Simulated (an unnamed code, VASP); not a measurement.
# Cross-check of Zn3SbN3 between VASP and the unnamed code, part 2 of 2

Wanted: the spread between two codes on one cell, functional and k mesh. The cell is taken from a series of runs on this material, whose earlier steps may have relaxed, scaled, displaced or heated it; both programs get it as it stands.

VASP 6.6.1 and the unnamed code.

So far. Step 3 (VASP: single point, PBE): The run ends at a pressure of 3.92 GPa, with forces up to 0.41 eV/Å.

**6. VASP: single point, LDA**

Level of this step: LDA; plane waves and PAW (Zn, Sb, N) (VASP).

A single point takes one fixed geometry, so differences don't come from the geometry; what else differs is listed under the comparison.

Input file INCAR:

```
SYSTEM = Zn3SbN3
PREC = Accurate
ENCUT = 600
EDIFF = 1E-06
NELM = 120
ISMEAR = 0
SIGMA = 0.01
LREAL = .FALSE.
ALGO = Normal
GGA = PW92
NBANDS = 35
LORBIT = 11
LWAVE = .FALSE.
LCHARG = .FALSE.
ISIF = 2
LASPH = .TRUE.
GGA_COMPAT = .FALSE.
EFERMI = MIDGAP
KPAR = 2
```

Input file POSCAR:

```
Zn3SbN3
1.0
    3.3938895471     -3.2832481150      0.0000000000
    3.3938895471      3.2832481150      0.0000000000
   -3.2155964401      0.0000000000      4.5561292986
Zn Sb N
3 1 3
Direct
    0.6426581100      0.6426581100      0.1180844700
    0.7560140300      0.3148604100      0.5198258500
    0.3148604100      0.7560140300      0.5198258500
    0.0605088600      0.0605088600      0.0024146300
    0.4110352600      0.9420613400      0.2998833600
    0.9420613400      0.4110352600      0.2998833600
    0.6987220000      0.6987220000      0.8121904900
```

Input file KPOINTS:

```
Automatic mesh
0
Gamma
6 6 6
0 0 0
```

PAW data sets: Zn, Sb and N (LDA family, release 64).

The run is started by

```console
mpirun -np 2 vasp_std
```

Numbers of over 12 decimals in the logs are rounded to 6 here.

The program printed:

```text
[banner, memory and clock lines left out]
running    2 mpi-ranks, on    1 nodes
[...]
|                                                                             |
|               ----> ADVICE to this user running VASP <----                  |
|                                                                             |
|     You enforced a specific xc type in the INCAR file but a different       |
|     [... a line on the potential file left out ...]
|     I HOPE YOU KNOW WHAT YOU ARE DOING!                                     |
|                                                                             |

 LDA part: xc-table for (Slater(with rela. corr.)+PW92), standard interpolation
 POSCAR, INCAR and KPOINTS ok, starting setup
[...]
entering main loop
       N       E                     dE             d eps       ncg     rms          rms(c)
DAV:   1     0.490070160868E+03    0.49007E+03   -0.28635E+04  4760   0.223E+03
DAV:   2     0.269368946853E+02   -0.46313E+03   -0.44792E+03  5016   0.477E+02
DAV:   3    -0.412826238772E+02   -0.68220E+02   -0.66869E+02  5357   0.169E+02
DAV:   4    -0.447133255964E+02   -0.34307E+01   -0.34086E+01  5533   0.385E+01
[...]
DAV:  14    -0.374714154635E+02    0.24167E-05   -0.14324E-05  5884   0.589E-02    0.196E-02
DAV:  15    -0.374714127322E+02    0.27313E-05   -0.69272E-06  5664   0.381E-02    0.720E-03
DAV:  16    -0.374714120931E+02    0.63903E-06   -0.19556E-06  3055   0.126E-02
   1 F= -.37471412E+02 E0= -.37471412E+02  d E =0.000000E+00
```

Parts of OUTCAR (step 6):

```text
  Total       -3.0884841     -3.0196647     -2.9373409      0.0000000      0.0000000      0.3180384
  in kB      -48.7336022    -47.6476912    -46.3486933      0.0000000      0.0000000      5.0183695
  external PRESSURE =     -47.5766622 kB  Pullay stress =       0.0000000 kB

 POSITION                                       TOTAL-FORCE (eV/Angst)
 -----------------------------------------------------------------------------------
      3.98251      0.00000      0.53801         0.111848     -0.000000      0.073350
      1.96288     -1.44842      2.36839         0.024500      0.147499     -0.107587
      1.96288      1.44842      2.36839         0.024500     -0.147499     -0.107587
      0.40296      0.00000      0.01100         0.049973     -0.000000     -0.020026
      3.62796      1.74349      1.36631         0.018245     -0.244512      0.139416
      3.62796     -1.74349      1.36631         0.018245      0.244512      0.139416
      2.13109      0.00000      3.70044        -0.247312     -0.000000     -0.116981
 -----------------------------------------------------------------------------------
    total drift:                               -0.000850      0.000000      0.002175

  FREE ENERGIE OF THE ION-ELECTRON SYSTEM (eV)
  ---------------------------------------------------
  free  energy   TOTEN  =       -37.4714120931 eV

  energy  without entropy=      -37.4714120931  energy(sigma->0) =      -37.47141209

[... 2 parts as in an earlier step ...]

[... 1 further part left out ...]
[key lines of the parts left out:]
E-fermi :   3.9107
```

The run ends at a pressure of -4.76 GPa, with forces up to 0.28 eV/Å.

**7. The unnamed code: single point, LDA**

The same cell, functional (in two slightly different forms) and mesh now go to the unnamed code, which takes its cutoff from its data sets.

The cell is taken from a series of runs on this material, whose earlier steps may have relaxed, scaled, displaced or heated it; both programs get it as it stands.

Input file input.yaml:

```yaml
crystal:
  lattice:
    - [3.3938895471, -3.283248115, 0.0]
    - [3.3938895471, 3.283248115, 0.0]
    - [-3.2155964401, 0.0, 4.5561292986]
  atoms:
    - { symbol: Zn, position: [0.64265811, 0.64265811, 0.11808447] }
    - { symbol: Zn, position: [0.75601403, 0.31486041, 0.51982585] }
    - { symbol: Zn, position: [0.31486041, 0.75601403, 0.51982585] }
    - { symbol: Sb, position: [0.06050886, 0.06050886, 0.00241463] }
    - { symbol: "N", position: [0.41103526, 0.94206134, 0.29988336] }
    - { symbol: "N", position: [0.94206134, 0.41103526, 0.29988336] }
    - { symbol: "N", position: [0.698722, 0.698722, 0.81219049] }
kpoints:
  mp_grid: { grid: [6, 6, 6] }
  band_path:
    path:
      - [0.0, 0.0, 0.0]
      - [0.0, 0.0, -0.5]
      - [-0.35449978, 0.35449978, -0.5]
      - [0.35449978, 0.64550022, -0.5]
      - [0.5, 0.5, -0.5]
      - [-0.5, 0.5, 0.0]
      - [0.0, 0.5, -0.5]
      - [0.0, 0.5, 0.0]
      - [-0.25, 0.25, 0.0]
      - [0.0, 0.0, -0.3]
    npoints: 1
hamiltonian:
  xc: lda
  pseudopotentials: { kind: paw, paw: { folder: soft_1 }, xc_functional: pbe }
scf:
  occupations: { method: fixed }
  n_extra_bands: 6
output:
  eigenvalues: true
  forces: true
  stress: true
```

The run is started by

```console
dft run input.yaml --threads 2 --pin off --max-ram 92160MiB --backend cuda --events-out ev --progress --plain --runs-dir out --devices 1 --max-vram 13GiB
```

The program printed:

```text
[...]
GPUs: using 1 of 1 available (devices: 1).
[...]
GPU FFT provider: cuFFT
GPU libraries: cuBLAS 13.8.2, cuFFT 12.4.0, cuSOLVER 12.3.4
Crystal: 7 atoms, lattice volume = 101.538 Å³
Basis set: ecut = 420 eV, 1987 PW (Γ)
Bands: 39, of which v1, the nominal top of the filled ones, is band 33 counted from 1 (32 counted from 0)
Symmetry: 2 space group operations
[...]
k-point 0: bands = [... 29 lower, 5.5365, 6.8752, 7.2350, 7.5695, 10.4488, 11.3783, 12.1694, 12.5147, ... 2 higher]
  k-point 1: bands = [... 29 lower, 5.8102, 6.9492, 7.2356, 7.7685, 9.8800, 11.7518, 11.8439, 12.5085, ... 2 higher]
  k-point 2: bands = [... 29 lower, 6.2994, 6.8885, 7.1489, 8.0327, 9.5528, 11.1564, 11.5795, 12.7996, ... 2 higher]
  k-point 67: bands = [... 29 lower, 6.8618, 7.0200, 7.5657, 8.0181, 11.3061, 12.1428, 12.7213, 12.8858, ... 2 higher]
[key lines of the parts left out:]
SCF converged after 11 iterations
Free energy (F): -17195.909850 eV
Fermi energy:    8.108687 eV
P = ⅓ Tr σ = -5.4076 GPa (-54.076 kbar)
```

It took 8.9 s on 1 × NVIDIA H100 80GB HBM3 (shared by up to 6 runs) with 2 threads of AMD EPYC 7R13 (Zen 3), shared host; peak memory 0.96 GiB.

**8. Differences**

What differs besides the data sets and the points named for the pairs above, as far as they apply: fixed occupations in the unnamed code, narrow Gaussian smearing in VASP; the data sets hold 66 valence electrons in the unnamed code (on its PAW soft_1 files) and 56 in VASP; VASP's log shows a relativistic correction to its local exchange, the unnamed code's none. Total energies have different zeros and are not compared.

Both answers:

```
              quantity  unnamed  VASP  difference
        pressure (GPa)   -5.41  -4.76       -0.65
gap on the k mesh (eV)   1.444  1.452      -0.008
```

Forces (eV/Å; atoms numbered as in POSCAR):

```
atom        unnamed x, y, z           VASP x, y, z
 Zn1    0.132, 0.000, 0.091    0.112, 0.000, 0.073
 Zn2   0.031, 0.174, -0.126   0.025, 0.147, -0.108
 Zn3  0.031, -0.174, -0.126  0.025, -0.147, -0.108
 Sb4   -0.075, 0.000, 0.068   0.050, 0.000, -0.020
  N5   0.035, -0.225, 0.098   0.018, -0.245, 0.139
  N6    0.035, 0.225, 0.098    0.018, 0.245, 0.139
  N7  -0.188, 0.000, -0.104  -0.247, 0.000, -0.117
```

The forces differ by 41 meV/Å r.m.s., which is 32.8 % of the r.m.s. force of 0.124 eV/Å (both taken over all components). A gap on the mesh is an upper bound, since the band edges may lie between its points.

**9. VASP: single point, PBEsol**

A single point takes one fixed geometry, so differences don't come from the geometry; what else differs is listed under the comparison.

INCAR, as its differences from that of step 6:

```diff
@@ -9,3 +9,3 @@
 ALGO = Normal
-GGA = PW92
+GGA = PS
 NBANDS = 35
```

POSCAR is that of step 6.

KPOINTS is that of step 6.

PAW data sets: Zn, Sb and N (PBE family, release 64).

The run is started by

```console
mpirun -np 2 vasp_std
```

The program printed:

```text
[banner, memory and clock lines left out]
running    2 mpi-ranks, on    1 nodes
[...]
[... a notice as in an earlier step ...]

 LDA part: xc-table for (Slater+PW92), standard interpolation
 POSCAR, INCAR and KPOINTS ok, starting setup
[...]
entering main loop
       N       E                     dE             d eps       ncg     rms          rms(c)
DAV:   1     0.489537671661E+03    0.48954E+03   -0.28654E+04  4760   0.223E+03
DAV:   2     0.301560542133E+02   -0.45938E+03   -0.44432E+03  4960   0.478E+02
DAV:   3    -0.377960188734E+02   -0.67952E+02   -0.66345E+02  5375   0.170E+02
DAV:   4    -0.413685984395E+02   -0.35726E+01   -0.35505E+01  5506   0.399E+01
[...]
DAV:  14    -0.347531545065E+02    0.68161E-05   -0.14882E-05  6098   0.518E-02    0.156E-02
DAV:  15    -0.347531523896E+02    0.21169E-05   -0.10643E-05  6269   0.345E-02    0.605E-03
DAV:  16    -0.347531521812E+02    0.20845E-06   -0.14783E-06  3019   0.155E-02
   1 F= -.34753152E+02 E0= -.34753152E+02  d E =0.000000E+00
```

Hardware: 2 MPI ranks of AMD EPYC 7R43 (Zen 3), shared host.

From OUTCAR (step 9):

```text
  Total       -0.5839691     -0.6986265     -0.6480225      0.0000000      0.0000000      0.1188743
  in kB       -9.2145254    -11.0237209    -10.2252331      0.0000000      0.0000000      1.8757337
  external PRESSURE =     -10.1544932 kB  Pullay stress =       0.0000000 kB

 POSITION                                       TOTAL-FORCE (eV/Angst)
 -----------------------------------------------------------------------------------
      3.98251      0.00000      0.53801         0.011577      0.000000      0.028030
      1.96288     -1.44842      2.36839         0.010183      0.015760     -0.032452
      1.96288      1.44842      2.36839         0.010183     -0.015760     -0.032452
      0.40296      0.00000      0.01100         0.207507      0.000000     -0.134361
      3.62796      1.74349      1.36631        -0.017510     -0.147410      0.124808
      3.62796     -1.74349      1.36631        -0.017510      0.147410      0.124808
      2.13109      0.00000      3.70044        -0.204430      0.000000     -0.078381
 -----------------------------------------------------------------------------------
    total drift:                               -0.000835      0.000000      0.002380

  FREE ENERGIE OF THE ION-ELECTRON SYSTEM (eV)
  ---------------------------------------------------
  free  energy   TOTEN  =       -34.7531521812 eV

  energy  without entropy=      -34.7531521812  energy(sigma->0) =      -34.75315218

[... 2 parts as in an earlier step ...]

[... 1 further part left out ...]
[key lines of the parts left out:]
E-fermi :   3.9807
```

The run ends at a pressure of -1.02 GPa, with forces up to 0.25 eV/Å.

**10. The unnamed code: single point, PBEsol**

The same cell, functional and mesh now go to the unnamed code, which takes its cutoff from its data sets.

The cell is taken from a series of runs on this material, whose earlier steps may have relaxed, scaled, displaced or heated it; both programs get it as it stands.

input.yaml, as its differences from that of step 7:

```diff
@@ -29,3 +29,3 @@
 hamiltonian:
-  xc: lda
+  xc: pbesol
   pseudopotentials: { kind: paw, paw: { folder: soft_1 }, xc_functional: pbe }
```

The run is started by

```console
dft run input.yaml --threads 2 --pin off --max-ram 92160MiB --backend cuda --events-out ev --progress --plain --runs-dir out --devices 1 --max-vram 13GiB
```

The program printed:

```text
[...]
GPUs: using 1 of 1 available (devices: 1).
[...]
GPU FFT provider: cuFFT
GPU libraries: cuBLAS 13.8.2, cuFFT 12.4.0, cuSOLVER 12.3.4
Crystal: 7 atoms, lattice volume = 101.538 Å³
Basis set: ecut = 420 eV, 1987 PW (Γ), exchange–correlation on 64×64×80 points (8 copies of the dense FFT grid, shifted against one another)
[...]
k-point 0: bands = [... 29 lower, 5.7620, 7.1092, 7.4728, 7.8051, 10.6491, 11.6103, 12.4139, 12.7737, ... 2 higher]
  k-point 1: bands = [... 29 lower, 6.0387, 7.1859, 7.4728, 8.0023, 10.0816, 11.9813, 12.0787, 12.7644, ... 2 higher]
  k-point 2: bands = [... 29 lower, 6.5296, 7.1248, 7.3843, 8.2688, 9.7549, 11.3731, 11.8135, 13.0468, ... 2 higher]
  k-point 67: bands = [... 29 lower, 7.0986, 7.2524, 7.8050, 8.2519, 11.5561, 12.3693, 12.9554, 13.1427, ... 2 higher]
[key lines of the parts left out:]
SCF converged after 12 iterations
Free energy (F): -17385.938448 eV
Fermi energy:    8.343459 eV
P = ⅓ Tr σ = -1.4801 GPa (-14.801 kbar)
```

Wall time 9.9 s (1 × NVIDIA H100 80GB HBM3 (shared by up to 6 runs) with 2 threads of AMD EPYC 7R13 (Zen 3), shared host); peak memory 0.97 GiB.

**11. Side by side**

What differs besides the data sets and the points named for the pairs above, as far as they apply: the data sets hold 66 valence electrons in the unnamed code (on its PAW soft_1 files) and 56 in VASP; the unnamed code makes its cores anew for this functional, VASP keeps those of its PBE data sets. Total energies have different zeros and are not compared.

Both answers:

```
              quantity  unnamed  VASP  difference
        pressure (GPa)   -1.48  -1.02       -0.46
gap on the k mesh (eV)   1.411  1.414      -0.003
```

Forces (eV/Å; atoms numbered as in POSCAR):

```
atom        unnamed x, y, z           VASP x, y, z
 Zn1    0.027, 0.000, 0.042    0.012, 0.000, 0.028
 Zn2   0.014, 0.036, -0.045   0.010, 0.016, -0.032
 Zn3  0.014, -0.036, -0.045  0.010, -0.016, -0.032
 Sb4   0.096, 0.000, -0.061   0.208, 0.000, -0.134
  N5  -0.001, -0.131, 0.088  -0.018, -0.147, 0.125
  N6   -0.001, 0.131, 0.088   -0.018, 0.147, 0.125
  N7  -0.149, 0.000, -0.069  -0.204, 0.000, -0.078
```

The forces differ by 35 meV/Å r.m.s., which is 37.3 % of the r.m.s. force of 0.095 eV/Å (both taken over all components). A gap on the mesh is an upper bound, since the band edges may lie between its points.

**12. What came out**

```yaml
r_m_s_force_difference_single_point_pbe: 23 meV/Å
r_m_s_force_difference_single_point_lda: 41 meV/Å
difference_in_pressure_single_point_lda: -0.65 GPa
r_m_s_force_difference_single_point_pbesol: 35 meV/Å
```

**Reading.** The r.m.s. force difference is 41 meV/Å (single point, LDA), beyond the 12 meV/Å picked in this series as the mark of a large difference. The data sets hold unlike numbers of valence electrons (66 in the unnamed code and 56 in VASP), so part of the differences may come from the potentials. Single point, PBE, VASP with the data sets Zn, Sb_d_GW and N: the difference in gap on the k mesh goes from -0.0030 to -0.0079 eV. What causes the difference of the single point, LDA pair stays open here. What causes the difference of the single point, PBEsol pair stays open here. 1 further pair of this series is not shown here. Such differences can come from data sets, numerical settings and the points named under the comparisons, not from the functional's error against experiment.

[Lines on the potential files, build, host, timing and source positions are cut from VASP's logs without a mark.]

[Logs are printed without paths, hosts, clocks, repeated set-up lines and the standing remarks that a program may print on its own settings, such as how far it seeks lower states.]

[Hosts, paths, dates, database ids (printed as entryN), source tags and the programs' standing remarks are cut or masked in the printed files.]

[VASP runs that did not converge can be left out without a line of their own.]
